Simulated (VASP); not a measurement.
# InAs: convergence, elastic tensor from stress against strain

InAs, F-43m (no. 216), 2 atoms in the cell. R2SCAN, elastic tensor from stress against strain; PAW potentials In_d, As (PBE set). VASP 6.6.1.

Wanted: bulk modulus within 1.5 %; shear modulus within 3 %; lowest eigenvalue of the elastic tensor within 5 %.

Geometry: relaxed with this functional.

The series start from Plane-wave cutoff (eV): 360; k mesh: 8x8x8; Strain step: 0.005; SCF threshold (eV): 1e-7; Ions under strain: relaxed at each strain. Each series keeps the choices made before it, and each single choice may use up half of a tolerance. Times cover all steps of a run.

## Plane-wave cutoff (eV)

| Plane-wave cutoff (eV) | Bulk modulus (GPa) | Shear modulus (GPa) | Lowest eigenvalue of the elastic tensor (GPa) | Time (s) |
|---|---|---|---|---|
| 240 | 56.27 | 28.8 | 37.49 | 159 |
| 280 | 56.58 | 28.34 | 37.36 | 172 |
| 310 | 56.39 | 28.83 | 37.5 | 296 |
| 360 | 56.74 | 28.76 | 37.53 | 315 |
| 430 (reference) | 56.97 | 28.74 | 37.81 | 412 |

Chosen: 360, the loosest value from which every tighter one stays within half of the tolerance.

## k mesh

| k mesh | Bulk modulus (GPa) | Shear modulus (GPa) | Lowest eigenvalue of the elastic tensor (GPa) | Time (s) |
|---|---|---|---|---|
| 4x4x4 | 47.07 | 23.92 | 29.63 | 132 |
| 6x6x6 | 56.61 | 28.08 | 36.81 | 182 |
| 8x8x8 | 56.74 | 28.76 | 37.53 | 315 |
| 10x10x10 | 57.1 | 28.99 | 37.58 | 517 |
| 12x12x12 (reference) | 56.97 | 29.11 | 37.51 | 774 |

Chosen: 8x8x8.

## Strain step

| Strain step | Bulk modulus (GPa) | Shear modulus (GPa) | Lowest eigenvalue of the elastic tensor (GPa) | Time (s) |
|---|---|---|---|---|
| 0.005 | 56.74 | 28.76 | 37.53 | 315 |
| 0.0025 | 56.45 | 28.49 | 37.55 | 290 |
| 0.01 | 56.75 | 28.58 | 36.96 | 318 |
| 0.02 | 56.3 | 28.53 | 37.01 | 352 |
| 0.04 | 57.34 | 28.48 | 37.02 | 600 |

Chosen: 0.005; no other choice that stays within half of the tolerance saves 30 % of the time.

## SCF threshold (eV)

| SCF threshold (eV) | Bulk modulus (GPa) | Shear modulus (GPa) | Lowest eigenvalue of the elastic tensor (GPa) | Time (s) |
|---|---|---|---|---|
| 0.0001 | 47.87 | 30 | 37.46 | 344 |
| 1e-5 | 55.14 | 29.52 | 37.5 | 234 |
| 1e-7 (reference) | 56.74 | 28.76 | 37.53 | 315 |

Chosen: 1e-7; the next looser run is off by more than half of the tolerance, so convergence isn't shown beyond this value.

## Ions under strain

| Ions under strain | Bulk modulus (GPa) | Shear modulus (GPa) | Lowest eigenvalue of the elastic tensor (GPa) | Time (s) |
|---|---|---|---|---|
| relaxed at each strain | 56.74 | 28.76 | 37.53 | 315 |
| clamped | 56.74 | 36.88 | 37.53 | 235 |

Chosen: relaxed at each strain.

## All choices together

| Input | Bulk modulus (GPa) | Shear modulus (GPa) | Lowest eigenvalue of the elastic tensor (GPa) | Time (s) |
|---|---|---|---|---|
| program defaults, k mesh 4x4x4 (naive) | 48.41 | 27.21 | 33.92 | 12 |
| chosen settings | 56.74 | 28.76 | 37.53 | 315 |
| reference settings throughout | 57.06 | 29.01 | 37.82 | 1200 |

The chosen settings stay within the tolerance of the reference run, but the reference itself isn't shown to be converged in: SCF threshold (eV).

## The input

INCAR:
```
SYSTEM = InAs
  PREC = Accurate
  ENCUT = 360
  EDIFF = 1E-7
  ISMEAR = 0
  SIGMA = 0.02
  LREAL = .FALSE.
  LASPH = .TRUE.
  ALGO = Normal
  NELM = 120
  LWAVE = .FALSE.
  LCHARG = .FALSE.
  METAGGA = R2SCAN
  LMIXTAU = .TRUE.
  ISIF = 2
  KPAR = 4
  IBRION = 2
  NSW = 30
  EDIFFG = -0.002
```

KPOINTS:
```
Automatic mesh
0
Gamma
  8 8 8
  0 0 0
```

POSCAR.step1:
```
AsIn
 1.0000000000000000
     0.0000000000000000    3.0547473451529710    3.0547473451529710
     3.0394736084272060    0.0000000000000000    3.0547473451529710
     3.0394736084272060    3.0547473451529710    0.0000000000000000
 In  As
   1   1
Direct
  0.0000000000000000  0.0000000000000000  0.0000000000000000
  0.7500000000000000  0.7500000000000000  0.7499999999999998
```

POSCAR.step2:
```
AsIn
 1.0000000000000000
     0.0000000000000000    3.0547473451529710    3.0547473451529710
     3.0700210818787355    0.0000000000000000    3.0547473451529710
     3.0700210818787355    3.0547473451529710    0.0000000000000000
 In  As
   1   1
Direct
  0.0000000000000000  0.0000000000000000 -0.0000000000000000
  0.7500000000000003  0.7500000000000003  0.7499999999999996
```

POSCAR.step3:
```
AsIn
 1.0000000000000000
     0.0000000000000000    3.0471104767900887    3.0471104767900887
     3.0547473451529710   -0.0076368683628824    3.0547473451529710
     3.0547473451529710    3.0547473451529710   -0.0076368683628824
 In  As
   1   1
Direct
  0.0000000000000000  0.0000000000000000  0.0000000000000000
  0.7500000000000002  0.7499999999999997  0.7499999999999997
```

POSCAR.step4:
```
AsIn
 1.0000000000000000
     0.0000000000000000    3.0623842135158532    3.0623842135158532
     3.0547473451529710    0.0076368683628824    3.0547473451529710
     3.0547473451529710    3.0547473451529710    0.0076368683628824
 In  As
   1   1
Direct
  0.0000000000000000  0.0000000000000000 -0.0000000000000000
  0.7500000000000003  0.7500000000000000  0.7499999999999996
```

Commands (each step's output is kept before the next begins):
```
cat potpaw_PBE.64/In_d/POTCAR potpaw_PBE.64/As/POTCAR > POTCAR
cp POSCAR.step1 POSCAR
mpirun -np 4 vasp_std > vasp.out
rm WAVECAR CHG
cp POSCAR.step2 POSCAR
mpirun -np 4 vasp_std > vasp.out
rm WAVECAR CHG
cp POSCAR.step3 POSCAR
mpirun -np 4 vasp_std > vasp.out
rm WAVECAR CHG
cp POSCAR.step4 POSCAR
mpirun -np 4 vasp_std > vasp.out
```

Limits: the cell was relaxed beforehand at a higher cutoff and on a dense mesh; whether these settings would do for relaxing it wasn't tried.

The chosen input took VASP 6.6.1 315 s on 4 cores (Intel Xeon Platinum 8259CL @ 2.50GHz (Skylake/Cascade Lake)), a shared host.

## An input that fails: stress not computed (ISIF 0)

It runs to its end, but its output holds no elastic tensor.

Changes against the starting input:
```
(all steps)
- ISIF = 2
+ ISIF = 0
```
